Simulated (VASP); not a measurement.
# Rb2H6Pt (Fm-3m) in VASP: notebook

One crystal, Rb2H6Pt, is run at these levels: PBE; tasks: single point, relaxation of cell and atoms.

Program: VASP 6.6.1. These are calculated values, not measurements. Logs are shortened: lines on timing, memory, paths and dates and some standing lists are left out, and cuts for length are marked.

## Step 1: Starting point

The structure is cubic, space group Fm-3m (No. 225). Conventional cell: a = 8.613 Å, b = 8.613 Å, c = 8.613 Å, α = 90.00°, β = 90.00°, γ = 90.00°. Rb (site symmetry -43m) is surrounded by 12 H at 3.09 Å. Around H (site symmetry 4mm) lie 1 Pt at 1.65 Å. Around Pt (site symmetry m-3m) lie 6 H at 1.65 Å.

The cell comes from a database or a generator and needn't be the stable form of this composition.

## Step 2: Single point, PBE

File INCAR:

```
SYSTEM = Rb2H6Pt
PREC = Accurate
ENCUT = 520
EDIFF = 1E-6
ISMEAR = 0
SIGMA = 0.02
LREAL = .FALSE.
LASPH = .TRUE.
NELM = 100
ALGO = Normal
ISIF = 2
LWAVE = .FALSE.
LCHARG = .FALSE.
GGA = PE
NBANDS = 27
```

File KPOINTS:

```
regular mesh
0
G
  6 6 6
  0 0 0
```

File POSCAR:

```
Rb2H6Pt
1.0
    0.0000000000      4.3067111821      4.3067111821
    4.3067111821      0.0000000000      4.3067111821
    4.3067111821      4.3067111821      0.0000000000
Rb H Pt
2 6 1
Direct
    0.7500000000      0.7500000000      0.7500000000
    0.2500000000      0.2500000000      0.2500000000
    0.8081124213      0.8081124213      0.1918875787
    0.1918875787      0.8081124213      0.1918875787
    0.8081124213      0.1918875787      0.1918875787
    0.1918875787      0.1918875787      0.8081124213
    0.8081124213      0.1918875787      0.8081124213
    0.1918875787      0.8081124213      0.8081124213
    0.0000000000      0.0000000000      0.0000000000
```

Potentials or basis: VASP PAW PBE potentials, release 64 (Rb_sv, H, Pt).

Run with:

```sh
$ cat potpaw_PBE.64/Rb_sv/POTCAR potpaw_PBE.64/H/POTCAR potpaw_PBE.64/Pt/POTCAR > POTCAR
$ mpirun -np 1 vasp_std > vasp.out
```

OUTCAR:

```text
SYSTEM = Rb2H6Pt
   PREC = Accurate
   ENCUT = 520
   EDIFF = 1E-6
   ISMEAR = 0
   LREAL = .FALSE.
   LASPH = .TRUE.
   NELM = 100
   ISIF = 2
   GGA = PE

 ion  position               nearest neighbor table
   1  0.750  0.750  0.750-   3 3.09   7 3.09   8 3.09   3 3.09   4 3.09   5 3.09   5 3.09   6 3.09
                             7 3.09   4 3.09   6 3.09   8 3.09   9 3.73   9 3.73   9 3.73   9 3.73
   2  0.250  0.250  0.250-   3 3.09   5 3.09   7 3.09   3 3.09   4 3.09   8 3.09   6 3.09   7 3.09
                             8 3.09   4 3.09   5 3.09   6 3.09   9 3.73   9 3.73   9 3.73   9 3.73
   3  0.808  0.808  0.192-   9 1.65   1 3.09   1 3.09   2 3.09   2 3.09
   4  0.192  0.808  0.192-   9 1.65   1 3.09   2 3.09   1 3.09   2 3.09
   5  0.808  0.192  0.192-   9 1.65   1 3.09   2 3.09   1 3.09   2 3.09
   6  0.192  0.192  0.808-   9 1.65   1 3.09   2 3.09   1 3.09   2 3.09
   7  0.808  0.192  0.808-   9 1.65   1 3.09   1 3.09   2 3.09   2 3.09
   8  0.192  0.808  0.808-   9 1.65   1 3.09   1 3.09   2 3.09   2 3.09
   9  0.000  0.000  0.000-   3 1.65   4 1.65   5 1.65   6 1.65   7 1.65   8 1.65   1 3.73   2 3.73
                             1 3.73   1 3.73   1 3.73   2 3.73   2 3.73   2 3.73

  LATTYP: Found a face centered cubic cell.
 ALAT       =     8.6134223642

  Lattice vectors:

 A1 = (   0.0000000000,   4.3067111821,   4.3067111821)
 A2 = (   4.3067111821,   0.0000000000,   4.3067111821)
 A3 = (   4.3067111821,   4.3067111821,   0.0000000000)

Analysis of symmetry for initial positions (statically):
=====================================================================
 Subroutine PRICEL returns:
 Original cell was already a primitive cell.

 Routine SETGRP: Setting up the symmetry group for a
 face centered cubic supercell.

 Subroutine GETGRP returns: Found 48 space group operations
 (whereof 48 operations were pure point group operations)
 out of a pool of 48 trial point group operations.

The static configuration has the point symmetry O_h .

Analysis of symmetry for dynamics (positions and initial velocities):
=====================================================================
 Subroutine PRICEL returns:
 Original cell was already a primitive cell.

 Routine SETGRP: Setting up the symmetry group for a
 face centered cubic supercell.

 Subroutine GETGRP returns: Found 48 space group operations
 (whereof 48 operations were pure point group operations)
 out of a pool of 48 trial point group operations.

The dynamic configuration has the point symmetry O_h .

 Subroutine INISYM returns: Found 48 space group operations
 (whereof 48 operations are pure point group operations),
 and found     1 'primitive' translations

----------------------------------------------------------------------------------------

                                     Primitive cell

  volume of cell :     159.7597

  direct lattice vectors                    reciprocal lattice vectors
     0.000000000  4.306711182  4.306711182    -0.116097871  0.116097871  0.116097871
     4.306711182  0.000000000  4.306711182     0.116097871 -0.116097871  0.116097871
     4.306711182  4.306711182  0.000000000     0.116097871  0.116097871 -0.116097871

  length of vectors
     6.090609363  6.090609363  6.090609363     0.201087412  0.201087412  0.201087412

  position of ions in fractional coordinates (direct lattice)
     0.750000000  0.750000000  0.750000000
     0.250000000  0.250000000  0.250000000
     0.808112421  0.808112421  0.191887579
     0.191887579  0.808112421  0.191887579
     0.808112421  0.191887579  0.191887579
     0.191887579  0.191887579  0.808112421
     0.808112421  0.191887579  0.808112421
     0.191887579  0.808112421  0.808112421
     0.000000000  0.000000000  0.000000000

  ion indices of the primitive-cell ions
   primitive index   ion index
                 1           1
                 2           2
                 3           3
                 4           4
                 5           5
                 6           6
                 7           7
                 8           8
                 9           9

----------------------------------------------------------------------------------------

 KPOINTS: regular mesh

Automatic generation of k-mesh.
 Grid dimensions read from file:
 generate k-points for:    6    6    6

 Generating k-lattice:

  Cartesian coordinates                     Fractional coordinates (reciprocal lattice)
    -0.019349645  0.019349645  0.019349645     0.166666667  0.000000000  0.000000000
     0.019349645 -0.019349645  0.019349645     0.000000000  0.166666667  0.000000000
     0.019349645  0.019349645 -0.019349645     0.000000000  0.000000000  0.166666667

  Length of vectors
     0.033514569  0.033514569  0.033514569

  Shift w.r.t. Gamma in fractional coordinates (k-lattice)
     0.000000000  0.000000000  0.000000000

 Subroutine IBZKPT returns following result:
 ===========================================

 Found     16 irreducible k-points:

 Following reciprocal coordinates:
            Coordinates               Weight
  0.000000  0.000000  0.000000      1.000000
  0.166667  0.000000  0.000000      8.000000
  0.333333  0.000000  0.000000      8.000000
  0.500000  0.000000  0.000000      4.000000
  0.166667  0.166667  0.000000      6.000000
  0.333333  0.166667  0.000000     24.000000
[... 8 lines left out ...]
 -0.333333  0.333333  0.166667     24.000000
 -0.333333  0.500000  0.166667     12.000000
   k-points           NKPTS =     16   k-points in BZ     NKDIM =     16   number of bands    NBANDS=     27
   number of dos      NEDOS =    301   number of ions     NIONS =      9
   total plane-waves  NPLWV = 110592
   dimension x,y,z NGX =    48 NGY =   48 NGZ =   48
   dimension x,y,z NGXF=    96 NGYF=   96 NGZF=   96
   ions per type =               2   6   1
   NGX,Y,Z   is equivalent  to a cutoff of  13.10, 13.10, 13.10 a.u.
   NGXF,Y,Z  is equivalent  to a cutoff of  26.20, 26.20, 26.20 a.u.
 SYSTEM =  Rb2H6Pt
   PREC   = accura    normal or accurate (medium, high low for compatibility)
   ISTART =      0    job   : 0-new  1-cont  2-samecut
   ICHARG =      2    charge: 1-file 2-atom 10-const
   ISPIN  =      1    spin polarized calculation?
   LNONCOLLINEAR =      F non collinear calculations
   LSORBIT =      F    spin-orbit coupling
   LASPH  =      T    aspherical Exc in radial PAW
   ENCUT  =  520.0 eV  38.22 Ry    6.18 a.u.  11.32 11.32 11.32*2*pi/ulx,y,z
   NELM   =    100;   NELMIN=  2; NELMDL= -5     # of ELM steps
   EDIFF  = 0.1E-05   stopping-criterion for ELM
   LREAL  =      F    real-space projection
   EDIFFG = 0.1E-04   stopping-criterion for IOM
   NSW    =      0    number of steps for IOM
   IBRION =     -1    ionic relax: 0-MD 1-quasi-New 2-CG
   NFREE  =      0    steps in history (QN), initial steepest desc. (CG)
   ISIF   =      2    stress and relaxation
   ISYM   =      2    0-nonsym 1-usesym 2-fastsym
   POTIM  = 0.5000    time-step for ionic-motion
   TEBEG  =    0.0;   TEEND  =   0.0 temperature during run
   PSTRESS=    0.0 pullay stress
   NELECT =      34.0000    total number of electrons
   NUPDOWN=      -1.0000    fix difference up-down
   EMIN   =  10.00;   EMAX   =-10.00  energy-range for DOS
   EFERMI =   0.00;   METHOD = LEGACY
   ISMEAR =     0;   SIGMA  =   0.02  broadening in eV -4-tet -1-fermi 0-gaus
   EFERMI_NEDOS =   21; number of points for ismear=-14 and -15
   IALGO  =     38    algorithm
   IMIX   =      4    mixing-type and parameters
     AMIX     =   0.40;   BMIX     =  1.00
     AMIX_MAG =   1.60;   BMIX_MAG =  1.00
  volume/ion in A,a.u.               =      17.75       119.79
  Fermi-wavevector in a.u.,A,eV,Ry     =   0.977414  1.847045 12.998174  0.955339
  Thomas-Fermi vector in A             =   2.108110
   LORBIT       =      0    0 simple, 1 ext, 2 COOP (PROOUT), +10 PAW based schemes
   GGA     = PE    functional components
   LHFCALC =     F    Hartree Fock is set to
   AEXX    =    0.0000 exact exchange contribution
   IVDW    =     0    specifies the selected vdW correction
   LEPSILON=     F    determine dielectric tensor
   LRPA    =     F    only Hartree local field effects (RPA)
 non-spin polarized calculation
 Gauss-broadening in eV      SIGMA  =   0.02
  energy-cutoff  :      520.00
  volume of cell :      159.76
 maximum number of plane-waves:      4320
 NGX is ok and might be reduce to    48
   NGX = 23   NGY = 23   NGZ = 23

 number of electron      34.0000000 magnetization

 Free energy of the ion-electron system (eV)
  ---------------------------------------------------
  ext. energy  EPLUGINS =         0.00000000
  ---------------------------------------------------
  free energy    TOTEN  =       -31.83517162 eV

  energy without entropy =      -31.83517162  energy(sigma->0) =      -31.83517162

 E-fermi :  -1.7990     XC(G=0):  -7.3353

 val. band max:       -1.9671045768   @ k =  -0.3333   0.3333   0.0000
 cond. band min:       2.1111225051   @ k =   0.5000   0.5000   0.0000
 fundamental gap:      4.0782270819
 Fermi energy:        -1.7990079099

 k-point     1 :       0.0000    0.0000    0.0000
  band No.  band energies     occupation
      1     -26.5129      2.00000
      2     -26.4787      2.00000
      3     -10.7118      2.00000
      4     -10.7118      2.00000
      5     -10.7118      2.00000
      6     -10.5339      2.00000
[... 19 lines left out ...]
     26       7.2134      0.00000
     27       7.9914      0.00000

 k-point     2 :       0.1667    0.0000    0.0000
  band No.  band energies     occupation
      1     -26.5105      2.00000
      2     -26.4809      2.00000
      3     -10.7081      2.00000
      4     -10.7020      2.00000
      5     -10.7020      2.00000
      6     -10.5667      2.00000
[... 412 lines left out ...]
 k-point    16 :      -0.3333    0.5000    0.1667
  band No.  band energies     occupation
      1     -26.4980      2.00000
      2     -26.4924      2.00000
      3     -10.8526      2.00000
      4     -10.7795      2.00000
      5     -10.7010      2.00000
      6     -10.5763      2.00000
[... 19 lines left out ...]
     26       7.2632      0.00000
     27       7.5074      0.00000

------------------------ aborting loop because EDIFF is reached ----------------------------------------

  FORCE on cell =-STRESS in cart. coord.  units (eV):
  Direction    XX          YY          ZZ          XY          YZ          ZX
  --------------------------------------------------------------------------------------
  -------------------------------------------------------------------------------------
  Total       -0.0556653     -0.0556653     -0.0556653     -0.0000000     -0.0000000      0.0000000
  in kB       -0.5582488     -0.5582488     -0.5582488     -0.0000000     -0.0000000      0.0000000
  external PRESSURE =      -0.5582488 kB  Pullay stress =       0.0000000 kB

 VOLUME and BASIS-vectors are now :
 -----------------------------------------------------------------------------
  energy-cutoff  :      520.00
  volume of cell :      159.76
      direct lattice vectors                 reciprocal lattice vectors
     0.000000000  4.306711182  4.306711182    -0.116097871  0.116097871  0.116097871
     4.306711182  0.000000000  4.306711182     0.116097871 -0.116097871  0.116097871
     4.306711182  4.306711182  0.000000000     0.116097871  0.116097871 -0.116097871

 POSITION                                       TOTAL-FORCE (eV/Angst)
 -----------------------------------------------------------------------------------
      6.46007      6.46007      6.46007         0.000000     -0.000000     -0.000000
      2.15336      2.15336      2.15336         0.000000     -0.000000      0.000000
      4.30671      4.30671      6.96061         0.000000     -0.000000     -0.001208
      4.30671      1.65281      4.30671         0.000000      0.001208     -0.000000
      1.65281      4.30671      4.30671         0.001208     -0.000000     -0.000000
      4.30671      4.30671      1.65281         0.000000     -0.000000      0.001208
      4.30671      6.96061      4.30671         0.000000     -0.001208     -0.000000
      6.96061      4.30671      4.30671        -0.001208     -0.000000     -0.000000
      0.00000      0.00000      0.00000         0.000000     -0.000000      0.000000
 -----------------------------------------------------------------------------------
    total drift:                               -0.000000      0.000000     -0.000000

  FREE ENERGIE OF THE ION-ELECTRON SYSTEM (eV)
  ---------------------------------------------------
  free  energy   TOTEN  =       -31.8351716222 eV

  energy  without entropy=      -31.8351716222  energy(sigma->0) =      -31.83517162
```

It took 79 s on 1 thread of Intel Xeon Platinum 8259CL at 2.50GHz (Skylake/Cascade Lake), shared host; peak memory 0.34 GiB.

What came out:

```yaml
Free_energy: -31.8352 eV
Pressure: -0.1 GPa
Band_gap_on_the_k_mesh: 4.08 eV, indirect (least direct gap 4.09 eV)
```

Caveat: spin-orbit coupling is left out, which moves the levels of the heavy elements.

(Part 1 of 2 ends here.)
